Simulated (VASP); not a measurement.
# BW2 (I4/mcm) in VASP: single point with r2SCAN

Aim: the single point of BW2 with r2SCAN.

All numbers are computed with VASP 6.6.1; they aren't measurements. Logs are shortened: lines on timing, memory, paths and dates and some standing lists are left out, and cuts for length are marked.

## (1) The cell of the first run

It takes space group I4/mcm (No. 140, tetragonal). The conventional cell has a = 5.537 Å, b = 5.537 Å, c = 4.751 Å, α = 90.00°, β = 90.00°, γ = 90.00°. Within 3.1 Å of B (site symmetry 422) lie 8 W at 2.37 Å and 2 B at 2.38 Å. W (site symmetry m2m) has 4 B at 2.37 Å and 11 W at 2.66 to 3.03 Å within 3.1 Å.

## (2) Single point, r2SCAN

POSCAR

```
BW2
1.0
   -2.7682887559      2.7682887559      2.3755039109
    2.7682887559     -2.7682887559      2.3755039109
    2.7682887559      2.7682887559     -2.3755039109
B W
2 4
Direct
    0.2500000000      0.2500000000      0.0000000000
    0.7500000000      0.7500000000      0.0000000000
    0.6699217228      0.8300782772      0.5000000000
    0.8300782772      0.3300782772      0.1601565543
    0.3300782772      0.1699217228      0.5000000000
    0.1699217228      0.6699217228      0.8398434457
```

INCAR.step1

```
SYSTEM = BW2
ALGO = Normal ; EDIFF = 1E-5
ENCUT = 550 ; GGA = PE
GGA_COMPAT = .False. ; ISMEAR = 0
LASPH = .True. ; LCHARG = .False.
LREAL = .False. ; LWAVE = .True.
NBANDS = 40 ; NELM = 120
PREC = Accurate ; SIGMA = 0.1
```

INCAR.step2

```
SYSTEM = BW2
ALGO = Normal ; EDIFF = 1E-6
ENCUT = 550 ; GGA_COMPAT = .False.
ISIF = 2 ; ISMEAR = 0
ISTART = 1 ; LASPH = .True.
LCHARG = .False. ; LMIXTAU = .True.
LREAL = .False. ; LWAVE = .False.
METAGGA = R2SCAN ; NBANDS = 40
NELM = 120 ; PREC = Accurate
SIGMA = 0.1
```

KPOINTS

```
k-points
0
Gamma
  10 10 10
  0 0 0
```

Potentials or basis: VASP PAW PBE potentials, release 64 (B, W_sv).

Command:

```
$ cat potpaw_PBE.64/B/POTCAR potpaw_PBE.64/W_sv/POTCAR > POTCAR
$ cp INCAR.step1 INCAR
$ mpirun -np 1 vasp_std > vasp.out
$ cp INCAR.step2 INCAR
$ mpirun -np 1 vasp_std > vasp.out
```

OUTCAR:

```text
SYSTEM = BW2
   EDIFF = 1E-6
   ENCUT = 550
   ISIF = 2
   ISMEAR = 0
   ISTART = 1
   LASPH = .True.
   LREAL = .False.
   METAGGA = R2SCAN
   NELM = 120
   PREC = Accurate

 ion  position               nearest neighbor table
   1  0.250  0.250  0.000-   4 2.37   6 2.37   5 2.37   3 2.37   5 2.37   3 2.37   6 2.37   4 2.37

   2  0.750  0.750  0.000-   4 2.37   6 2.37   5 2.37   3 2.37   3 2.37   5 2.37   4 2.37   6 2.37

   3  0.670  0.830  0.500-   1 2.37   2 2.37   2 2.37   1 2.37   5 2.66   5 2.69   5 2.69   4 2.91
                             6 2.91   4 2.91   6 2.91   6 3.03   4 3.03   4 3.03   6 3.03
   4  0.830  0.330  0.160-   1 2.37   2 2.37   2 2.37   1 2.37   6 2.66   6 2.69   6 2.69   5 2.91
                             3 2.91   3 2.91   5 2.91   5 3.03   3 3.03   3 3.03   5 3.03
   5  0.330  0.170  0.500-   2 2.37   1 2.37   1 2.37   2 2.37   3 2.66   3 2.69   3 2.69   4 2.91
                             6 2.91   4 2.91   6 2.91   6 3.03   4 3.03   6 3.03   4 3.03
   6  0.170  0.670  0.840-   1 2.37   2 2.37   2 2.37   1 2.37   4 2.66   4 2.69   4 2.69   3 2.91
                             5 2.91   5 2.91   3 2.91   3 3.03   5 3.03   5 3.03   3 3.03

  LATTYP: Found a body centered tetragonal cell.
 ALAT       =     5.5365775118
 C/A-ratio  =     0.8581127622

  Lattice vectors:

 A1 = (  -2.7682887559,   2.7682887559,   2.3755039109)
 A2 = (   2.7682887559,  -2.7682887559,   2.3755039109)
 A3 = (   2.7682887559,   2.7682887559,  -2.3755039109)

Analysis of symmetry for initial positions (statically):
=====================================================================
 Subroutine PRICEL returns:
 Original cell was already a primitive cell.

 Routine SETGRP: Setting up the symmetry group for a
 body centered tetragonal supercell.

 Subroutine GETGRP returns: Found 16 space group operations
 (whereof  8 operations were pure point group operations)
 out of a pool of 16 trial point group operations.

The static configuration has the point symmetry C_4h.
 The point group associated with its full space group is D_4h.

Analysis of symmetry for dynamics (positions and initial velocities):
=====================================================================
 Subroutine PRICEL returns:
 Original cell was already a primitive cell.

 Routine SETGRP: Setting up the symmetry group for a
 body centered tetragonal supercell.

 Subroutine GETGRP returns: Found 16 space group operations
 (whereof  8 operations were pure point group operations)
 out of a pool of 16 trial point group operations.

The dynamic configuration has the point symmetry C_4h.
 The point group associated with its full space group is D_4h.

 Subroutine INISYM returns: Found 16 space group operations
 (whereof  8 operations are pure point group operations),
 and found     1 'primitive' translations

----------------------------------------------------------------------------------------

                                     Primitive cell

  volume of cell :      72.8180

  direct lattice vectors                    reciprocal lattice vectors
    -2.768288756  2.768288756  2.375503911     0.000000000  0.180616996  0.210481657
     2.768288756 -2.768288756  2.375503911     0.180616996  0.000000000  0.210481657
     2.768288756  2.768288756 -2.375503911     0.180616996  0.180616996  0.000000000

  length of vectors
     4.579286419  4.579286419  4.579286419     0.277353614  0.277353614  0.255431006

  position of ions in fractional coordinates (direct lattice)
     0.250000000  0.250000000  0.000000000
     0.750000000  0.750000000  0.000000000
     0.669921723  0.830078277  0.500000000
     0.830078277  0.330078277  0.160156554
     0.330078277  0.169921723  0.500000000
     0.169921723  0.669921723  0.839843446

  ion indices of the primitive-cell ions
   primitive index   ion index
                 1           1
                 2           2
                 3           3
                 4           4
                 5           5
                 6           6

----------------------------------------------------------------------------------------

 KPOINTS: k-points

Automatic generation of k-mesh.
 Grid dimensions read from file:
 generate k-points for:   10   10   10

 Generating k-lattice:

  Cartesian coordinates                     Fractional coordinates (reciprocal lattice)
     0.000000000  0.018061700  0.021048166     0.100000000 -0.000000000  0.000000000
     0.018061700  0.000000000  0.021048166    -0.000000000  0.100000000  0.000000000
     0.018061700  0.018061700  0.000000000     0.000000000  0.000000000  0.100000000

  Length of vectors
     0.027735361  0.027735361  0.025543101

  Shift w.r.t. Gamma in fractional coordinates (k-lattice)
     0.000000000  0.000000000  0.000000000

 Subroutine IBZKPT returns following result:
 ===========================================

 Found    102 irreducible k-points:

 Following reciprocal coordinates:
            Coordinates               Weight
  0.000000  0.000000  0.000000      1.000000
  0.100000 -0.000000  0.000000      8.000000
  0.200000 -0.000000  0.000000      8.000000
  0.300000  0.000000  0.000000      8.000000
  0.400000 -0.000000  0.000000      8.000000
  0.500000  0.000000 -0.000000      4.000000
[... 16 lines left out ...]
  0.300000  0.300000  0.000000      8.000000
  0.400000  0.300000  0.000000     16.000000
 [... further k-points ...]
   k-points           NKPTS =    102   k-points in BZ     NKDIM =    102   number of bands    NBANDS=     40
   number of dos      NEDOS =    301   number of ions     NIONS =      6
   total plane-waves  NPLWV =  46656
   dimension x,y,z NGX =    36 NGY =   36 NGZ =   36
   dimension x,y,z NGXF=    72 NGYF=   72 NGZF=   72
   ions per type =               2   4
   NGX,Y,Z   is equivalent  to a cutoff of  13.07, 13.07, 13.07 a.u.
   NGXF,Y,Z  is equivalent  to a cutoff of  26.14, 26.14, 26.14 a.u.
 SYSTEM =  BW2
   PREC   = accura    normal or accurate (medium, high low for compatibility)
   ISTART =      1    job   : 0-new  1-cont  2-samecut
   ICHARG =      0    charge: 1-file 2-atom 10-const
   ISPIN  =      1    spin polarized calculation?
   LNONCOLLINEAR =      F non collinear calculations
   LSORBIT =      F    spin-orbit coupling
   LASPH  =      T    aspherical Exc in radial PAW
   ENCUT  =  550.0 eV  40.42 Ry    6.36 a.u.   8.76  8.76  8.76*2*pi/ulx,y,z
   NELM   =    120;   NELMIN=  2; NELMDL=  0     # of ELM steps
   EDIFF  = 0.1E-05   stopping-criterion for ELM
   LREAL  =      F    real-space projection
   EDIFFG = 0.1E-04   stopping-criterion for IOM
   NSW    =      0    number of steps for IOM
   IBRION =     -1    ionic relax: 0-MD 1-quasi-New 2-CG
   NFREE  =      0    steps in history (QN), initial steepest desc. (CG)
   ISIF   =      2    stress and relaxation
   ISYM   =      2    0-nonsym 1-usesym 2-fastsym
   POTIM  = 0.5000    time-step for ionic-motion
   TEBEG  =    0.0;   TEEND  =   0.0 temperature during run
   PSTRESS=    0.0 pullay stress
   NELECT =      62.0000    total number of electrons
   NUPDOWN=      -1.0000    fix difference up-down
   EMIN   =  10.00;   EMAX   =-10.00  energy-range for DOS
   EFERMI =   0.00;   METHOD = LEGACY
   ISMEAR =     0;   SIGMA  =   0.10  broadening in eV -4-tet -1-fermi 0-gaus
   EFERMI_NEDOS =   21; number of points for ismear=-14 and -15
   IALGO  =     38    algorithm
   IMIX   =      4    mixing-type and parameters
     AMIX     =   0.40;   BMIX     =  1.00
     AMIX_MAG =   1.60;   BMIX_MAG =  1.00
  volume/ion in A,a.u.               =      12.14        81.90
  Fermi-wavevector in a.u.,A,eV,Ry     =   1.551646  2.932185 32.757445  2.407604
  Thomas-Fermi vector in A             =   2.656135
   LORBIT       =      0    0 simple, 1 ext, 2 COOP (PROOUT), +10 PAW based schemes
   METAGGA = R2SCAN    functional components
   LHFCALC =     F    Hartree Fock is set to
   AEXX    =    0.0000 exact exchange contribution
   IVDW    =     0    specifies the selected vdW correction
   LEPSILON=     F    determine dielectric tensor
   LRPA    =     F    only Hartree local field effects (RPA)
 non-spin polarized calculation
 Gauss-broadening in eV      SIGMA  =   0.10
  energy-cutoff  :      550.00
  volume of cell :       72.82
 maximum number of plane-waves:      2151
   NGX = 17   NGY = 17   NGZ = 17

 number of electron      62.0000001 magnetization

 Free energy of the ion-electron system (eV)
  ---------------------------------------------------
  ext. energy  EPLUGINS =         0.00000000
  ---------------------------------------------------
  free energy    TOTEN  =      -221.63061564 eV

  energy without entropy =     -221.61388405  energy(sigma->0) =     -221.62224984

 E-fermi :  11.5711     XC(G=0): -15.0261

 val. band max:       11.5679993801   @ k =  -0.4000   0.4000   0.0000
 cond. band min:      11.5739905816   @ k =  -0.3000   0.3000   0.3000
 fundamental gap:      0.0059912015
 Fermi energy:        11.5710527046

 k-point     1 :       0.0000    0.0000    0.0000
  band No.  band energies     occupation
      1     -64.5771      2.00000
      2     -64.4756      2.00000
      3     -64.3935      2.00000
      4     -64.3935      2.00000
      5     -28.5404      2.00000
      6     -28.4954      2.00000
[... 32 lines left out ...]
     39      17.5779      0.00000
     40      17.8376      0.00000

 k-point     2 :       0.1000   -0.0000    0.0000
  band No.  band energies     occupation
      1     -64.5723      2.00000
      2     -64.4748      2.00000
      3     -64.3969      2.00000
      4     -64.3959      2.00000
      5     -28.5638      2.00000
      6     -28.5211      2.00000
[... 32 lines left out ...]
     39      17.1352      0.00000
     40      17.6051      0.00000

 k-point     3 :       0.2000   -0.0000    0.0000
  band No.  band energies     occupation
      1     -64.5587      2.00000
      2     -64.4724      2.00000
      3     -64.4066      2.00000
      4     -64.4025      2.00000
      5     -28.6092      2.00000
      6     -28.5714      2.00000
[... 32 lines left out ...]
     39      16.5530      0.00000
     40      17.1941      0.00000

 k-point     4 :       0.3000    0.0000    0.0000
  band No.  band energies     occupation
      1     -64.5381      2.00000
      2     -64.4697      2.00000
      3     -64.4207      2.00000
      4     -64.4121      2.00000
      5     -28.6475      2.00000
      6     -28.6200      2.00000
[... 32 lines left out ...]
     39      16.1852      0.00000
     40      16.6597      0.00000
[... 772 lines left out ...]
     39      16.9066      0.00000
     40      16.9695      0.00000

 k-point    23 :       0.3000    0.3000    0.0000
  band No.  band energies     occupation
      1     -64.4908      2.00000
      2     -64.4759      2.00000
      3     -64.4501      2.00000
      4     -64.4242      2.00000
      5     -28.6937      2.00000
      6     -28.4768      2.00000
[... 32 lines left out ...]
     39      15.7805      0.00000
     40      16.1957      0.00000

 k-point    24 :       0.4000    0.3000    0.0000
  band No.  band energies     occupation
      1     -64.5059      2.00000
      2     -64.4669      2.00000
      3     -64.4545      2.00000
      4     -64.4137      2.00000
      5     -28.6630      2.00000
      6     -28.5296      2.00000
[... 32 lines left out ...]
     39      15.6812      0.00000
     40      16.2233      0.00000

 [... further k-points ...]

------------------------ aborting loop because EDIFF is reached ----------------------------------------

  FORCE on cell =-STRESS in cart. coord.  units (eV):
  Direction    XX          YY          ZZ          XY          YZ          ZX
  --------------------------------------------------------------------------------------
  -------------------------------------------------------------------------------------
  Total        2.2542380      2.2542380      1.9964443      0.0000000     -0.0000000      0.0000000
  in kB       49.5988749     49.5988749     43.9267689      0.0000000     -0.0000000      0.0000000
  external PRESSURE =      47.7081729 kB  Pullay stress =       0.0000000 kB

 VOLUME and BASIS-vectors are now :
 -----------------------------------------------------------------------------
  energy-cutoff  :      550.00
  volume of cell :       72.82
      direct lattice vectors                 reciprocal lattice vectors
    -2.768288756  2.768288756  2.375503911     0.000000000  0.180616996  0.210481657
     2.768288756 -2.768288756  2.375503911     0.180616996  0.000000000  0.210481657
     2.768288756  2.768288756 -2.375503911     0.180616996  0.180616996  0.000000000

 POSITION                                       TOTAL-FORCE (eV/Angst)
 -----------------------------------------------------------------------------------
      0.00000      0.00000      1.18775        -0.000000     -0.000000     -0.000000
      0.00000      0.00000      3.56326         0.000000      0.000000     -0.000000
      1.82750      0.94078      2.37550         0.001112     -0.001112      0.000000
     -0.94078      1.82750      2.37550         0.001112      0.001112     -0.000000
      0.94078      1.82750      0.00000        -0.001112      0.001112     -0.000000
      3.70907      0.94078     -0.00000        -0.001112     -0.001112      0.000000
 -----------------------------------------------------------------------------------
    total drift:                                0.000000     -0.000000      0.000000

  FREE ENERGIE OF THE ION-ELECTRON SYSTEM (eV)
  ---------------------------------------------------
  free  energy   TOTEN  =      -221.6306156356 eV

  energy  without entropy=     -221.6138840533  energy(sigma->0) =     -221.62224984
```

Run time: 14 min. Hardware: 1 thread of Intel Xeon 8259CL, shared host; peak memory 0.38 GiB.

Results:

```
Free energy            : -221.6306 eV
Pressure               : 4.8 GPa
Band gap on the k mesh : zero (bands 31 and 32 overlap by 0.97 eV)
```

Stress tensor (GPa, compression positive):
```
4.96 0.00 0.00
0.00 4.96 0.00
0.00 0.00 4.39
```

Levels at points of the mesh, in eV from the Fermi level:
| k point | band 29 | band 30 | band 31 | band 32 | band 33 | band 34 |
| --- | --- | --- | --- | --- | --- | --- |
| (0.00, 0.00, 0.00) | -1.71 | -1.18 | -0.03 | 0.94 | 0.94 | 1.56 |
| (0.50, 0.00, 0.00) | -1.94 | -1.94 | 0.32 | 0.32 | 2.09 | 2.09 |
| (0.50, 0.50, 0.00) | -1.29 | -0.63 | -0.51 | 0.35 | 0.38 | 0.68 |
| (0.50, 0.50, 0.50) | -2.05 | -2.02 | -1.13 | 0.03 | 0.03 | 0.36 |

Caveat: the cell stands under pressure; the PAW data sets were made with another functional, which shifts forces and pressure a little; spin-orbit coupling is left out, which moves the levels of the heavy elements.
